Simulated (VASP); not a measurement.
# NbRu (C2/m) in VASP: single point with PBEsol

Aim: the single point of NbRu with PBEsol.

All numbers are computed with VASP 6.6.1; they aren't measurements. Logs are shortened: lines on timing, memory, paths and dates and some standing lists are left out, and cuts for length are marked.

## 1. Starting point

It takes space group C2/m (No. 12, monoclinic). Conventional cell: a = 4.658 Å, b = 3.274 Å, c = 4.237 Å, α = 90.00°, β = 90.20°, γ = 90.00°. Nb (site symmetry 2/m) has 4 Ru at 2.68 Å and 4 Nb at 2.85 Å as nearest neighbours. Ru (site symmetry 2/m) is surrounded by 4 Nb at 2.68 Å and 4 Ru at 2.85 Å.

The cell comes from a database or a generator and needn't be the stable form of this composition.

## 2. Single point, PBEsol, collinear spin, zero start

Input file INCAR:

```
SYSTEM = NbRu
ALGO = Fast
EDIFF = 1E-6
ENCUT = 520
GGA = PS
ISIF = 2
ISMEAR = -1
ISPIN = 2
LASPH = .TRUE.
LCHARG = .FALSE.
LMAXMIX = 4
LORBIT = 11
LREAL = .FALSE.
LWAVE = .FALSE.
MAGMOM = 0 0
NBANDS = 24
NELM = 150
NUPDOWN = 0.0
PREC = Accurate
SIGMA = 0.08
```

Input file KPOINTS:

```
k-points
0
G
  12 12 8
  0 0 0
```

Input file POSCAR:

```
NbRu
1.0
    2.3289332520     -1.6371250000      0.0000000000
    2.3289332520      1.6371250000      0.0000000000
   -0.0144865691      0.0000000000      4.2370870204
Nb Ru
1 1
Direct
    0.0000000000      0.0000000000      0.0000000000
    0.5000000000      0.5000000000      0.5000000000
```

Potentials or basis: VASP PAW PBE potentials, release 64 (Nb_sv, Ru_pv).

On the command line:

```sh
$ cat potpaw_PBE.64/Nb_sv/POTCAR potpaw_PBE.64/Ru_pv/POTCAR > POTCAR
$ mpirun -np 1 vasp_std > vasp.out
```

OUTCAR:

```text
SYSTEM = NbRu
   EDIFF = 1E-6
   ENCUT = 520
   GGA = PS
   ISIF = 2
   ISMEAR = -1
   ISPIN = 2
   LASPH = .TRUE.
   LORBIT = 11
   LREAL = .FALSE.
   NELM = 150
   NUPDOWN = 0.0
   PREC = Accurate

 ion  position               nearest neighbor table
   1  0.000  0.000  0.000-   2 2.68   2 2.68   2 2.68   2 2.68   2 3.14   2 3.14   2 3.15   2 3.15

   2  0.500  0.500  0.500-   1 2.68   1 2.68   1 2.68   1 2.68   1 3.14   1 3.14   1 3.15   1 3.15

  LATTYP: Found a base centered monoclinic cell.
 ALAT       =     4.6578665040
 B/A-ratio  =     0.7029505885
 C/A-ratio  =     0.9096679309
 COS(beta)  =    -0.0034189726

  Lattice vectors:

 A1 = (   2.3289332520,  -1.6371250000,   0.0000000000)
 A2 = (   2.3289332520,   1.6371250000,   0.0000000000)
 A3 = (  -0.0144865691,   0.0000000000,   4.2370870204)

Analysis of symmetry for initial positions (statically):
=====================================================================
 Subroutine PRICEL returns:
 Original cell was already a primitive cell.

 Routine SETGRP: Setting up the symmetry group for a
 base centered monoclinic supercell.

 Subroutine GETGRP returns: Found  4 space group operations
 (whereof  4 operations were pure point group operations)
 out of a pool of  4 trial point group operations.

The static configuration has the point symmetry C_2h.

Analysis of symmetry for dynamics (positions and initial velocities):
=====================================================================
 Subroutine PRICEL returns:
 Original cell was already a primitive cell.

 Routine SETGRP: Setting up the symmetry group for a
 base centered monoclinic supercell.

 Subroutine GETGRP returns: Found  4 space group operations
 (whereof  4 operations were pure point group operations)
 out of a pool of  4 trial point group operations.

The dynamic configuration has the point symmetry C_2h.

Analysis of structural, dynamic, and magnetic symmetry:
=====================================================================
 Subroutine PRICEL returns:
 Original cell was already a primitive cell.

 Routine SETGRP: Setting up the symmetry group for a
 base centered monoclinic supercell.

 Subroutine GETGRP returns: Found  4 space group operations
 (whereof  4 operations were pure point group operations)
 out of a pool of  4 trial point group operations.

The overall configuration has the point symmetry C_2h.

 Subroutine INISYM returns: Found  4 space group operations
 (whereof  4 operations are pure point group operations),
 and found     1 'primitive' translations

----------------------------------------------------------------------------------------

                                     Primitive cell

  volume of cell :      32.3099
[... 117 lines left out ...]
   IVDW    =     0    specifies the selected vdW correction
   LEPSILON=     F    determine dielectric tensor
   LRPA    =     F    only Hartree local field effects (RPA)
 spin polarized calculation
 RMM-DIIS sequential band-by-band and
  energy-cutoff  :      520.00
  volume of cell :       32.31
 maximum number of plane-waves:       884
 NGX is ok and might be reduce to    24
   NGX = 11   NGY = 11   NGZ = 15

 number of electron      26.9999996 magnetization      -0.0000000

 number of electron      26.9999996 magnetization       0.0000000

 Free energy of the ion-electron system (eV)
  ---------------------------------------------------
  ext. energy  EPLUGINS =         0.00000000
  ---------------------------------------------------
  free energy    TOTEN  =       -21.21268436 eV

  energy without entropy =      -21.15898727  energy(sigma->0) =      -21.18583581

 E-fermi :  11.6626     XC(G=0): -13.2172

 val. band max:       11.6621542004   @ k =  -0.2500   0.1667   0.5000
 cond. band min:      11.6631372351   @ k =  -0.0833   0.3333   0.3750
 fundamental gap:      0.0009830347
 Fermi energy:        11.6625972898

 spin component 1

 k-point     1 :       0.0000    0.0000    0.0000
  band No.  band energies     occupation
      1     -43.2881      1.00000
      2     -31.0574      1.00000
      3     -30.8718      1.00000
      4     -30.6843      1.00000
      5     -19.4147      1.00000
      6     -18.8670      1.00000
[... 637 lines left out ...]
     23      24.5774      0.00000
     24      25.9581      0.00000

 [... further k-points ...]

 spin component 2

 k-point     1 :       0.0000    0.0000    0.0000
  band No.  band energies     occupation
      1     -43.2882      1.00000
      2     -31.0574      1.00000
      3     -30.8718      1.00000
      4     -30.6843      1.00000
      5     -19.4147      1.00000
      6     -18.8670      1.00000
[... 637 lines left out ...]
     23      24.5774      0.00000
     24      25.9561      0.00000

 [... further k-points ...]

------------------------ aborting loop because EDIFF is reached ----------------------------------------

  FORCE on cell =-STRESS in cart. coord.  units (eV):
  Direction    XX          YY          ZZ          XY          YZ          ZX
  --------------------------------------------------------------------------------------
  -------------------------------------------------------------------------------------
  Total       -2.1973903     -1.9007522     -2.1031185      0.0000000      0.0000000      0.0451424
  in kB     -108.9636196    -94.2540077   -104.2888962      0.0000000      0.0000000      2.2385098
  external PRESSURE =    -102.5021745 kB  Pullay stress =       0.0000000 kB

 VOLUME and BASIS-vectors are now :
 -----------------------------------------------------------------------------
  energy-cutoff  :      520.00
  volume of cell :       32.31
      direct lattice vectors                 reciprocal lattice vectors
     2.328933252 -1.637125000  0.000000000     0.214690567 -0.305413453  0.000734025
     2.328933252  1.637125000  0.000000000     0.214690567  0.305413453  0.000734025
    -0.014486569  0.000000000  4.237087020     0.000000000  0.000000000  0.236011202

 POSITION                                       TOTAL-FORCE (eV/Angst)
 -----------------------------------------------------------------------------------
      0.00000      0.00000      0.00000         0.000000      0.000000      0.000000
      2.32169      0.00000      2.11854        -0.000000      0.000000      0.000000
 -----------------------------------------------------------------------------------
    total drift:                                0.000000      0.000000     -0.000000

  FREE ENERGIE OF THE ION-ELECTRON SYSTEM (eV)
  ---------------------------------------------------
  free  energy   TOTEN  =       -21.2126843558 eV

  energy  without entropy=      -21.1589872736  energy(sigma->0) =      -21.18583581

 total charge

# of ion       s       p       d       tot
------------------------------------------
    1        2.224   6.022   2.420  10.667
    2        0.378   6.243   5.978  12.599
--------------------------------------------------
tot          2.602  12.265   8.399  23.266

 magnetization (x)

# of ion       s       p       d       tot
------------------------------------------
    1        0.000  -0.000  -0.000  -0.000
    2       -0.000  -0.000   0.000   0.000
--------------------------------------------------
tot          0.000  -0.000   0.000   0.000
```

stdout:

```text
POSCAR found type information on POSCAR NbRu
 POSCAR found :  2 types and       2 ions
 scaLAPACK will be used
 -----------------------------------------------------------------------------
|                                                                             |
|                                                                             |
|     You enforced a specific xc type in the INCAR file but a different       |
|     I HOPE YOU KNOW WHAT YOU ARE DOING!                                     |
|                                                                             |
 -----------------------------------------------------------------------------

 LDA part: xc-table for (Slater+PW92), standard interpolation
 POSCAR, INCAR and KPOINTS ok, starting setup
 FFT: planning ... GRIDC
 FFT: planning ... GRID_SOFT
 FFT: planning ... GRID
 WAVECAR not read
 entering main loop
WARNING in EDDRMM: call to ZHEGV failed, returncode =   8  4     10
WARNING in EDDRMM: call to ZHEGV failed, returncode =   8  4     20
WARNING in EDDRMM: call to ZHEGV failed, returncode =   8  4     21
```

Wall time 7.5 min (1 thread of Intel Xeon Platinum 8375C at 2.90GHz (Ice Lake), shared host); peak memory 0.46 GiB.

What came out:

* Free energy: -21.2127 eV
* Pressure: -10.3 GPa
* Net moment: 0.00 μB per cell
* Valence electrons inside the program's atomic spheres: Nb 10.67; Ru 12.60

Stress tensor (GPa, compression positive):
```
-10.90   0.00   0.22
  0.00  -9.43   0.00
  0.22   0.00 -10.43
```

Caveat: the PAW data sets were made with another functional, which shifts forces and pressure a little; the total moment is fixed, so each spin has its own Fermi level.
